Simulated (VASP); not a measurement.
# LaF3 (P6_3/mmc) in VASP: single point with PBEsol

Aim: the single point of LaF3 with PBEsol.

Everything below comes from runs of VASP 6.6.1. Logs are shortened: lines on timing, memory, paths and dates and some standing lists are left out, and cuts for length are marked.

### Step 1. The structure

It takes space group P6_3/mmc (No. 194, hexagonal). The conventional cell has a = 4.129 Å, b = 4.129 Å, c = 7.287 Å, α = 90.00°, β = 90.00°, γ = 120.00°. La (site symmetry -6m2) is surrounded by 11 F at 2.38 to 2.69 Å. Around F (site symmetry -6m2) lie 3 La at 2.38 Å and 6 F at 2.69 Å. F (site symmetry 3m) is surrounded by 4 La at 2.40 to 2.69 Å and 7 F at 2.48 to 2.69 Å.

Measurements of this composition are mostly on another form, of space group No. 165.

### Step 2. Single point, PBEsol

INCAR reads:

```
PREC = Accurate
ENCUT = 520
EDIFF = 1E-6
ISMEAR = -1
SIGMA = 0.1
LREAL = F
LASPH = T
NELM = 100
ALGO = Normal
ISIF = 2
LWAVE = F
LCHARG = F
GGA = PS
NBANDS = 42
```

KPOINTS reads:

```
Automatic mesh
0
Gamma
  6 6 4
```

POSCAR reads:

```
LaF3
1.0
    4.1291790000     -0.0000000029      0.0000000000
   -2.0645894975      3.5759739122      0.0000000000
    0.0000000000      0.0000000000      7.2870472951
La F
2 6
Direct
    0.3333333333      0.6666666667      0.2500000000
    0.6666666667      0.3333333333      0.7500000000
    0.0000000000      0.0000000000      0.2500000000
    0.0000000000      0.0000000000      0.7500000000
    0.3333333333      0.6666666667      0.5798829617
    0.6666666667      0.3333333333      0.0798829617
    0.3333333333      0.6666666667      0.9201170383
    0.6666666667      0.3333333333      0.4201170383
```

Potentials or basis: VASP PAW PBE potentials, release 64 (La, F).

Launch:

```
$ cat potpaw_PBE.64/La/POTCAR potpaw_PBE.64/F/POTCAR > POTCAR
$ mpirun -np 1 vasp_std > vasp.out
```

OUTCAR:

```text
PREC = Accurate
   ENCUT = 520
   EDIFF = 1E-6
   ISMEAR = -1
   LREAL = F
   LASPH = T
   NELM = 100
   ISIF = 2
   GGA = PS

 ion  position               nearest neighbor table
   1  0.333  0.667  0.250-   3 2.38   3 2.38   3 2.38   7 2.40   5 2.40   6 2.69   8 2.69   6 2.69
                             8 2.69   8 2.69   6 2.69
   2  0.667  0.333  0.750-   4 2.38   4 2.38   4 2.38   8 2.40   6 2.40   7 2.69   5 2.69   7 2.69
                             5 2.69   5 2.69   7 2.69
   3  0.000  0.000  0.250-   1 2.38   1 2.38   1 2.38
   4  0.000  0.000  0.750-   2 2.38   2 2.38   2 2.38
   5  0.333  0.667  0.580-   1 2.40   2 2.69   2 2.69   2 2.69
   6  0.667  0.333  0.080-   2 2.40   1 2.69   1 2.69   1 2.69
   7  0.333  0.667  0.920-   1 2.40   2 2.69   2 2.69   2 2.69
   8  0.667  0.333  0.420-   2 2.40   1 2.69   1 2.69   1 2.69

  LATTYP: Found a hexagonal cell.
 ALAT       =     4.1291790000
 C/A-ratio  =     1.7647690485

  Lattice vectors:

 A1 = (   4.1291790000,  -0.0000000029,   0.0000000000)
 A2 = (  -2.0645894975,   3.5759739122,   0.0000000000)
 A3 = (   0.0000000000,   0.0000000000,   7.2870472951)

Analysis of symmetry for initial positions (statically):
=====================================================================
 Subroutine PRICEL returns:
 Original cell was already a primitive cell.

 Routine SETGRP: Setting up the symmetry group for a
 hexagonal supercell.

 Subroutine GETGRP returns: Found 24 space group operations
 (whereof 12 operations were pure point group operations)
 out of a pool of 24 trial point group operations.

The static configuration has the point symmetry D_3d.
 The point group associated with its full space group is D_6h.

Analysis of symmetry for dynamics (positions and initial velocities):
=====================================================================
 Subroutine PRICEL returns:
 Original cell was already a primitive cell.

 Routine SETGRP: Setting up the symmetry group for a
 hexagonal supercell.

 Subroutine GETGRP returns: Found 24 space group operations
 (whereof 12 operations were pure point group operations)
 out of a pool of 24 trial point group operations.

The dynamic configuration has the point symmetry D_3d.
 The point group associated with its full space group is D_6h.

 Subroutine INISYM returns: Found 24 space group operations
 (whereof 12 operations are pure point group operations),
 and found     1 'primitive' translations

----------------------------------------------------------------------------------------

                                     Primitive cell

  volume of cell :     107.5993

  direct lattice vectors                    reciprocal lattice vectors
     4.129179000 -0.000000003  0.000000000     0.242178893  0.139822049  0.000000000
    -2.064589498  3.575973912  0.000000000     0.000000000  0.279644098  0.000000000
     0.000000000  0.000000000  7.287047295     0.000000000  0.000000000  0.137229794

  length of vectors
     4.129179000  4.129179000  7.287047295     0.279644098  0.279644098  0.137229794

  position of ions in fractional coordinates (direct lattice)
     0.333333333  0.666666667  0.250000000
     0.666666667  0.333333333  0.750000000
     0.000000000  0.000000000  0.250000000
     0.000000000  0.000000000  0.750000000
     0.333333333  0.666666667  0.579882962
     0.666666667  0.333333333  0.079882962
     0.333333333  0.666666667  0.920117038
     0.666666667  0.333333333  0.420117038

  ion indices of the primitive-cell ions
   primitive index   ion index
                 1           1
                 2           2
                 3           3
                 4           4
                 5           5
                 6           6
                 7           7
                 8           8

----------------------------------------------------------------------------------------

 KPOINTS: Automatic mesh

Automatic generation of k-mesh.
 Grid dimensions read from file:
 generate k-points for:    6    6    4

 Generating k-lattice:

  Cartesian coordinates                     Fractional coordinates (reciprocal lattice)
     0.040363149  0.023303675  0.000000000     0.166666667  0.000000000  0.000000000
     0.000000000  0.046607350  0.000000000     0.000000000  0.166666667  0.000000000
     0.000000000  0.000000000  0.034307449     0.000000000  0.000000000  0.250000000

  Length of vectors
     0.046607350  0.046607350  0.034307449

  Shift w.r.t. Gamma in fractional coordinates (k-lattice)
     0.000000000  0.000000000  0.000000000

 Subroutine IBZKPT returns following result:
 ===========================================

 Found     21 irreducible k-points:

 Following reciprocal coordinates:
            Coordinates               Weight
  0.000000  0.000000  0.000000      1.000000
  0.166667 -0.000000  0.000000      6.000000
  0.333333 -0.000000  0.000000      6.000000
  0.500000 -0.000000  0.000000      3.000000
  0.166667  0.166667  0.000000      6.000000
  0.333333  0.166667  0.000000     12.000000
[... 13 lines left out ...]
  0.333333  0.166667  0.500000     12.000000
  0.333333  0.333333  0.500000      2.000000
   k-points           NKPTS =     21   k-points in BZ     NKDIM =     21   number of bands    NBANDS=     42
   number of dos      NEDOS =    301   number of ions     NIONS =      8
   total plane-waves  NPLWV =  55296
   dimension x,y,z NGX =    32 NGY =   32 NGZ =   54
   dimension x,y,z NGXF=    64 NGYF=   64 NGZF=  108
   ions per type =               2   6
   NGX,Y,Z   is equivalent  to a cutoff of  12.88, 12.88, 12.32 a.u.
   NGXF,Y,Z  is equivalent  to a cutoff of  25.77, 25.77, 24.64 a.u.
 SYSTEM =  unknown system
   PREC   = accura    normal or accurate (medium, high low for compatibility)
   ISTART =      0    job   : 0-new  1-cont  2-samecut
   ICHARG =      2    charge: 1-file 2-atom 10-const
   ISPIN  =      1    spin polarized calculation?
   LNONCOLLINEAR =      F non collinear calculations
   LSORBIT =      F    spin-orbit coupling
   LASPH  =      T    aspherical Exc in radial PAW
   ENCUT  =  520.0 eV  38.22 Ry    6.18 a.u.   7.68  7.68 13.55*2*pi/ulx,y,z
   NELM   =    100;   NELMIN=  2; NELMDL= -5     # of ELM steps
   EDIFF  = 0.1E-05   stopping-criterion for ELM
   LREAL  =      F    real-space projection
   EDIFFG = 0.1E-04   stopping-criterion for IOM
   NSW    =      0    number of steps for IOM
   IBRION =     -1    ionic relax: 0-MD 1-quasi-New 2-CG
   NFREE  =      0    steps in history (QN), initial steepest desc. (CG)
   ISIF   =      2    stress and relaxation
   ISYM   =      2    0-nonsym 1-usesym 2-fastsym
   POTIM  = 0.5000    time-step for ionic-motion
   TEBEG  =    0.0;   TEEND  =   0.0 temperature during run
   PSTRESS=    0.0 pullay stress
   NELECT =      64.0000    total number of electrons
   NUPDOWN=      -1.0000    fix difference up-down
   EMIN   =  10.00;   EMAX   =-10.00  energy-range for DOS
   EFERMI =   0.00;   METHOD = LEGACY
   ISMEAR =    -1;   SIGMA  =   0.10  broadening in eV -4-tet -1-fermi 0-gaus
   EFERMI_NEDOS =   21; number of points for ismear=-14 and -15
   IALGO  =     38    algorithm
   IMIX   =      4    mixing-type and parameters
     AMIX     =   0.40;   BMIX     =  1.00
     AMIX_MAG =   1.60;   BMIX_MAG =  1.00
  volume/ion in A,a.u.               =      13.45        90.76
  Fermi-wavevector in a.u.,A,eV,Ry     =   1.376781  2.601739 25.790205  1.895527
  Thomas-Fermi vector in A             =   2.501995
   LORBIT       =      0    0 simple, 1 ext, 2 COOP (PROOUT), +10 PAW based schemes
   GGA     = PS    functional components
   LHFCALC =     F    Hartree Fock is set to
   AEXX    =    0.0000 exact exchange contribution
   IVDW    =     0    specifies the selected vdW correction
   LEPSILON=     F    determine dielectric tensor
   LRPA    =     F    only Hartree local field effects (RPA)
 non-spin polarized calculation
  energy-cutoff  :      520.00
  volume of cell :      107.60
 maximum number of plane-waves:      2925
 NGX is ok and might be reduce to    32
   NGX = 15   NGY = 15   NGZ = 27

 number of electron      63.9999991 magnetization

 Free energy of the ion-electron system (eV)
  ---------------------------------------------------
  ext. energy  EPLUGINS =         0.00000000
  ---------------------------------------------------
  free energy    TOTEN  =       -55.72467836 eV

  energy without entropy =      -55.72467836  energy(sigma->0) =      -55.72467836

 E-fermi :   4.9416     XC(G=0): -10.6683

 val. band max:        2.8129479562   @ k =   0.0000   0.0000   0.0000
 cond. band min:       8.9887154332   @ k =   0.3333   0.3333   0.0000
 fundamental gap:      6.1757674770
 Fermi energy:         4.9415859600

 k-point     1 :       0.0000    0.0000    0.0000
  band No.  band energies     occupation
      1     -26.0332      2.00000
      2     -25.9254      2.00000
      3     -17.7581      2.00000
      4     -17.7105      2.00000
      5     -17.5003      2.00000
      6     -17.1907      2.00000
[... 34 lines left out ...]
     41       9.1811      0.00000
     42       9.2037      0.00000

 k-point     2 :       0.1667   -0.0000    0.0000
  band No.  band energies     occupation
      1     -25.9929      2.00000
      2     -25.8970      2.00000
      3     -17.8650      2.00000
      4     -17.8271      2.00000
      5     -17.4417      2.00000
      6     -17.2029      2.00000
[... 34 lines left out ...]
     41       9.1957      0.00000
     42       9.2087      0.00000

 k-point     3 :       0.3333   -0.0000    0.0000
  band No.  band energies     occupation
      1     -25.9061      2.00000
      2     -25.8428      2.00000
      3     -18.0663      2.00000
      4     -18.0504      2.00000
      5     -17.2938      2.00000
      6     -17.2197      2.00000
[... 762 lines left out ...]
      4     -18.1394      2.00000
      5     -17.3584      2.00000
      6     -17.3584      2.00000
[... 34 lines left out ...]
     41       9.1997      0.00000
     42       9.2057      0.00000

 k-point    21 :       0.3333    0.3333    0.5000
  band No.  band energies     occupation
      1     -25.8201      2.00000
      2     -25.8201      2.00000
      3     -18.1515      2.00000
      4     -18.1515      2.00000
      5     -17.4112      2.00000
      6     -17.4112      2.00000
[... 34 lines left out ...]
     41       9.1830      0.00000
     42       9.1910      0.00000

------------------------ aborting loop because EDIFF is reached ----------------------------------------

  FORCE on cell =-STRESS in cart. coord.  units (eV):
  Direction    XX          YY          ZZ          XY          YZ          ZX
  --------------------------------------------------------------------------------------
  -------------------------------------------------------------------------------------
  Total       -0.3065746     -0.3065746     -0.2414151      0.0000000      0.0000000      0.0000000
  in kB       -4.5649621     -4.5649621     -3.5947224      0.0000000      0.0000000      0.0000000
  external PRESSURE =      -4.2415488 kB  Pullay stress =       0.0000000 kB

 VOLUME and BASIS-vectors are now :
 -----------------------------------------------------------------------------
  energy-cutoff  :      520.00
  volume of cell :      107.60
      direct lattice vectors                 reciprocal lattice vectors
     4.129179000 -0.000000003  0.000000000     0.242178893  0.139822049  0.000000000
    -2.064589498  3.575973912  0.000000000     0.000000000  0.279644098  0.000000000
     0.000000000  0.000000000  7.287047295     0.000000000  0.000000000  0.137229794

 POSITION                                       TOTAL-FORCE (eV/Angst)
 -----------------------------------------------------------------------------------
      0.00000      2.38398      1.82176         0.000000     -0.000000      0.000000
      2.06459      1.19199      5.46529         0.000000      0.000000      0.000000
      0.00000      0.00000      1.82176         0.000000     -0.000000      0.000000
      0.00000      0.00000      5.46529         0.000000     -0.000000      0.000000
      0.00000      2.38398      4.22563        -0.000000     -0.000000     -0.000266
      2.06459      1.19199      0.58211         0.000000      0.000000     -0.000266
      0.00000      2.38398      6.70494        -0.000000     -0.000000      0.000266
      2.06459      1.19199      3.06141        -0.000000      0.000000      0.000266
 -----------------------------------------------------------------------------------
    total drift:                                0.000000     -0.000000      0.000000

  FREE ENERGIE OF THE ION-ELECTRON SYSTEM (eV)
  ---------------------------------------------------
  free  energy   TOTEN  =       -55.7246783611 eV

  energy  without entropy=      -55.7246783609  energy(sigma->0) =      -55.72467836
```

Run time: 46 s. Hardware: 1 thread of Intel Xeon 6975P-C (Granite Rapids), shared host; peak memory 0.26 GiB.

What came out:

```yaml
Free_energy: -55.7247 eV
Pressure: -0.4 GPa
Band_gap_on_the_k_mesh: 6.18 eV, indirect (least direct gap 6.27 eV)
```

Levels at points of the mesh, in eV from the valence-band top:
| k point | band 30 | band 31 | band 32 | band 33 | band 34 | band 35 |
| --- | --- | --- | --- | --- | --- | --- |
| (0.00, 0.00, 0.00) | -0.45 | -0.45 | 0.00 | 6.27 | 6.27 | 6.30 |
| (0.50, 0.00, 0.00) | -0.66 | -0.52 | -0.28 | 6.24 | 6.24 | 6.25 |
| (0.00, 0.00, 0.50) | -0.55 | -0.55 | -0.55 | 6.27 | 6.27 | 6.27 |
| (0.50, 0.00, 0.50) | -0.72 | -0.67 | -0.67 | 6.26 | 6.26 | 6.27 |

Caveat: the PAW data sets were made with another functional, which shifts forces and pressure a little; spin-orbit coupling is left out, which moves the levels of the heavy elements. Expect the measured gap to be larger: semilocal functionals such as PBEsol lack the derivative discontinuity.
